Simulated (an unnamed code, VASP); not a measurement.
# Cross-check of Cu2O between VASP and the unnamed code, part 2 of 2

One calculation is typed for both programs; each brings its own data sets. How far apart do they land? The structure shown is the end of the unnamed-code relaxation below.

VASP 6.6.1 and the unnamed code.

So far: Set-up; the unnamed code: relaxation, PBEsol; VASP: single point, PBEsol, pair 1; Side by side.

## (6) VASP: single point, PBEsol, pair 2

Level of this step: PBEsol, no spin polarisation; plane waves and PAW (Cu, O) (VASP).

The same cell, functional, mesh and smearing now go to VASP, with its own data sets.

Input file INCAR:

```
SYSTEM = Cu2O
PREC = Accurate
ENCUT = 600
EDIFF = 1E-06
NELM = 120
ISMEAR = -1
SIGMA = 0.02
LREAL = .FALSE.
ALGO = Normal
GGA = PS
NBANDS = 34
LASPH = .TRUE.
LORBIT = 11
LWAVE = .FALSE.
LCHARG = .FALSE.
ISIF = 2
GGA_COMPAT = .FALSE.
EFERMI = MIDGAP
KPAR = 2
```

Input file POSCAR:

```
Cu2O
1.0
    4.0955272100      0.0000000000      0.0000000000
    0.0000000000      4.0955272100      0.0000000000
    0.0000000000      0.0000000000      4.4448599212
Cu O
4 2
Direct
    0.2500000000      0.2500000000      0.2500000000
    0.2500000000      0.7500000000      0.7500000000
    0.7500000000      0.7500000000      0.2500000000
    0.7500000000      0.2500000000      0.7500000000
    0.0000000000      0.0000000000      0.0000000000
    0.5000000000      0.5000000000      0.5000000000
```

Input file KPOINTS:

```
Automatic mesh
0
Gamma
7 7 7
0 0 0
```

PAW data sets: Cu and O (PBE family, release 64).

Run with:

```sh
$ mpirun -np 2 vasp_std
```

Numbers of over 12 decimals in the logs are rounded to 6 here.

The program printed:

```text
[banner, memory and clock lines left out]
running    2 mpi-ranks, on    1 nodes
[...]
[... a notice as in an earlier step ...]

 LDA part: xc-table for (Slater+PW92), standard interpolation
 POSCAR, INCAR and KPOINTS ok, starting setup
[...]
entering main loop
       N       E                     dE             d eps       ncg     rms          rms(c)
DAV:   1     0.559177736585E+03    0.55918E+03   -0.28182E+04  2720   0.294E+03
DAV:   2     0.644547991525E+02   -0.49472E+03   -0.47984E+03  2724   0.510E+02
DAV:   3    -0.291179201047E+02   -0.93573E+02   -0.90125E+02  3694   0.242E+02
DAV:   4    -0.362222303479E+02   -0.71043E+01   -0.69713E+01  4170   0.721E+01
[...]
DAV:  13    -0.299463217917E+02    0.13792E-05   -0.20086E-04  3694   0.211E-01    0.152E-02
DAV:  14    -0.299463182871E+02    0.35046E-05   -0.22704E-05  3558   0.104E-01    0.420E-03
DAV:  15    -0.299463180641E+02    0.22304E-06   -0.77276E-07  1586   0.170E-02
   1 F= -.29946318E+02 E0= -.29946318E+02  d E =-.184129E-07
```

Hardware: 2 MPI ranks of AMD EPYC 9R45 (Zen 5), shared host.

Parts of OUTCAR (step 6):

```text
  Total        1.0294965      1.0294965      0.4427129      0.0000000      0.0000000      0.0000000
  in kB       22.1236984     22.1236984      9.5138226      0.0000000      0.0000000      0.0000000
  external PRESSURE =      17.9204065 kB  Pullay stress =       0.0000000 kB

 POSITION                                       TOTAL-FORCE (eV/Angst)
 -----------------------------------------------------------------------------------
      1.02388      1.02388      1.11121        -0.000000     -0.000000      0.000000
      1.02388      3.07165      3.33364         0.000000      0.000000     -0.000000
      3.07165      3.07165      1.11121        -0.000000     -0.000000     -0.000000
      3.07165      1.02388      3.33364         0.000000      0.000000      0.000000
      0.00000      0.00000      0.00000        -0.000000      0.000000      0.000000
      2.04776      2.04776      2.22243        -0.000000      0.000000      0.000000
 -----------------------------------------------------------------------------------
    total drift:                                0.000000      0.000000      0.000000

  FREE ENERGIE OF THE ION-ELECTRON SYSTEM (eV)
  ---------------------------------------------------
  free  energy   TOTEN  =       -29.9463180641 eV

  energy  without entropy=      -29.9463180457  energy(sigma->0) =      -29.94631805

[... 1 part as in an earlier step ...]

[... 2 further parts left out ...]
[key lines of the parts left out:]
E-fermi :   5.3484
```

The run ends at a pressure of 1.79 GPa.

## (7) Side by side

What differs besides the data sets and the points named for the pairs above, as far as they apply: the data sets hold 88 valence electrons in the unnamed code (on its PAW soft_1 files) and 56 in VASP. Total energies have different zeros and are not compared.

Both answers:

| quantity | unnamed code | VASP | difference |
| --- | --- | --- | --- |
| pressure (GPa) | 0.95 | 1.79 | -0.84 |
| gap on the k mesh (eV) | 0.491 | 0.501 | -0.009 |

A gap on the mesh is an upper bound, since the band edges may lie between its points.

## (8) the unnamed code: relaxation, PBEsol

This run makes the geometry at which the two programs are then compared. The cell compared in this pair holds 74.83 Å³, against 74.56 Å³ for the pair before.

The structure compared here is the end of the unnamed-code relaxation.

Input file input.yaml:

```yaml
crystal:
  lattice:
    - [4.13774914, 0.0, 0.0]
    - [0.0, 4.13774914, 0.0]
    - [0.0, 0.0, 4.272859316]
  atoms:
    - { symbol: Cu, position: [0.25, 0.25, 0.25] }
    - { symbol: Cu, position: [0.25, 0.75, 0.75] }
    - { symbol: Cu, position: [0.75, 0.75, 0.25] }
    - { symbol: Cu, position: [0.75, 0.25, 0.75] }
    - { symbol: O, position: [0.0, 0.0, 0.0] }
    - { symbol: O, position: [0.5, 0.5, 0.5] }
kpoints:
  mp_grid: { grid: [7, 7, 7] }
scf:
  occupations: { method: fermi_dirac, width: 0.02 }
hamiltonian:
  xc: pbesol
  pseudopotentials: { kind: paw, paw: { folder: soft_1 }, xc_functional: pbe }
basis:
  ecutwfc: 600
output:
  forces: true
  stress: true
relax:
  f_tol: 0.005
  max_steps: 70
  cell: { stress_tol: 0.02, p_target: 0, fix: [a, b, alpha, beta, gamma] }
```

Run with:

```sh
$ dft run input.yaml --threads 4 --pin off --max-ram 10240MiB --backend cpu --events-out ev --progress --plain --runs-dir out
```

The program printed:

```text
[...]
Crystal: 6 atoms, lattice volume = 73.155 Å³
Basis set: ecut = 600 eV, 2445 PW (Γ), exchange–correlation on 72×72×72 points (8 copies of the dense FFT grid, shifted against one another)
Bands: 53, of which v1, the nominal top of the filled ones, is band 44 counted from 1 (43 counted from 0)
Symmetry: 16 space group operations
[...]
k-points: 40 of 343
[...]
cell:  # Å, volume = 74.8275 Å³
    - [4.13774914, 0.0, 0.0]
    - [0.0, 4.13774914, 0.0]
    - [0.0, 0.0, 4.370520]
  atoms:
    - { symbol: Cu, position: [0.25, 0.25, 0.25] }
    - { symbol: Cu, position: [0.25, 0.75, 0.750000] }
    - { symbol: Cu, position: [0.75, 0.75, 0.25] }
    - { symbol: Cu, position: [0.75, 0.25, 0.750000] }
    - { symbol: O, position: [0, 0, 0] }
    - { symbol: O, position: [0.5, 0.5, 0.5] }
[key lines of the parts left out:]
SCF converged after 8 iterations
Free energy (F): -27473.985285 eV
Fermi energy:    11.437669 eV
P = ⅓ Tr σ = 0.6366 GPa (6.366 kbar)
```

Together with a second run for the bands (not shown), it took 20 s on 4 threads of Arm Neoverse V2, shared host.

## (9) VASP: single point, PBEsol, pair 3

The same cell, functional, mesh and smearing now go to VASP, with its own data sets.

INCAR is that of step 6.

Edit POSCAR of step 6 so:

```diff
@@ -2,5 +2,5 @@
 1.0
-    4.0955272100      0.0000000000      0.0000000000
-    0.0000000000      4.0955272100      0.0000000000
-    0.0000000000      0.0000000000      4.4448599212
+    4.1377491400      0.0000000000      0.0000000000
+    0.0000000000      4.1377491400      0.0000000000
+    0.0000000000      0.0000000000      4.3705199109
 Cu O
```

KPOINTS is that of step 6.

Run with:

```sh
$ mpirun -np 2 vasp_std
```

The program printed:

```text
[... set-up lines as in an earlier step ...]
 entering main loop
       N       E                     dE             d eps       ncg     rms          rms(c)
DAV:   1     0.556710265915E+03    0.55671E+03   -0.27977E+04  2720   0.292E+03
DAV:   2     0.644071291414E+02   -0.49230E+03   -0.47786E+03  2720   0.507E+02
DAV:   3    -0.290824412148E+02   -0.93490E+02   -0.89864E+02  3782   0.241E+02
DAV:   4    -0.362316394087E+02   -0.71492E+01   -0.70241E+01  4122   0.725E+01
[...]
DAV:  13    -0.299583841526E+02    0.13523E-05   -0.20787E-04  3670   0.217E-01    0.153E-02
DAV:  14    -0.299583805866E+02    0.35660E-05   -0.23222E-05  3610   0.105E-01    0.434E-03
DAV:  15    -0.299583803409E+02    0.24575E-06   -0.77958E-07  1606   0.173E-02
   1 F= -.29958380E+02 E0= -.29958380E+02  d E =-.104411E-07
```

OUTCAR, selected parts (step 9):

```text
  Total        0.8183601      0.8183601      0.4231972      0.0000000      0.0000000     -0.0000000
  in kB       17.5224000     17.5224000      9.0613298      0.0000000      0.0000000     -0.0000000
  external PRESSURE =      14.7020433 kB  Pullay stress =       0.0000000 kB

 POSITION                                       TOTAL-FORCE (eV/Angst)
 -----------------------------------------------------------------------------------
      1.03444      1.03444      1.09263         0.000000      0.000000      0.000000
      1.03444      3.10331      3.27789        -0.000000      0.000000     -0.000000
      3.10331      3.10331      1.09263         0.000000     -0.000000     -0.000000
      3.10331      1.03444      3.27789         0.000000      0.000000     -0.000000
      0.00000      0.00000      0.00000        -0.000000     -0.000000      0.000000
      2.06887      2.06887      2.18526        -0.000000     -0.000000      0.000000
 -----------------------------------------------------------------------------------
    total drift:                                0.000000      0.000000      0.000000

  FREE ENERGIE OF THE ION-ELECTRON SYSTEM (eV)
  ---------------------------------------------------
  free  energy   TOTEN  =       -29.9583803409 eV

  energy  without entropy=      -29.9583803304  energy(sigma->0) =      -29.95838034

[... 1 part as in an earlier step ...]

[... 2 further parts left out ...]
[key lines of the parts left out:]
E-fermi :   5.2969
```

The run ends at a pressure of 1.47 GPa.

## (10) Comparison

What differs besides the data sets and the points named for the pairs above, as far as they apply: the data sets hold 88 valence electrons in the unnamed code (on its PAW soft_1 files) and 56 in VASP. Total energies have different zeros and are not compared.

Both answers:

| quantity | unnamed code | VASP | difference |
| --- | --- | --- | --- |
| pressure (GPa) | 0.64 | 1.47 | -0.83 |
| gap on the k mesh (eV) | 0.516 | 0.526 | -0.009 |

A gap on the mesh is an upper bound, since the band edges may lie between its points.

## (11) Results

| Item | Value |
| --- | --- |
| difference in gap on the k mesh (single point, PBEsol, pair 1) | -0.0094 eV |
| difference in pressure (single point, PBEsol, pair 1) | -0.82 GPa |
| difference in gap on the k mesh (single point, PBEsol, pair 2) | -0.0094 eV |
| difference in pressure (single point, PBEsol, pair 2) | -0.84 GPa |
| difference in gap on the k mesh (single point, PBEsol, pair 3) | -0.0094 eV |
| difference in pressure (single point, PBEsol, pair 3) | -0.83 GPa |

What this shows: The difference in pressure is -0.84 GPa (single point, PBEsol, pair 2), within the 1 GPa picked in this series as the mark of a large difference. The data sets hold unlike numbers of valence electrons (88 in the unnamed code and 56 in VASP), so part of the differences may come from the potentials. 3 further pairs of this series are not shown here. Such differences can come from data sets, numerical settings and the points named under the comparisons, not from the functional's error against experiment.

[Lines on the potential files, build, host, timing and source positions are cut from VASP's logs without a mark.]

[Logs are printed without paths, hosts, clocks, repeated set-up lines and the standing remarks that a program may print on its own settings, such as how far it seeks lower states.]

[Hosts, paths, dates, database ids (printed as entryN), source tags and the programs' standing remarks are cut or masked in the printed files.]

[VASP runs that did not converge can be left out without a line of their own.]
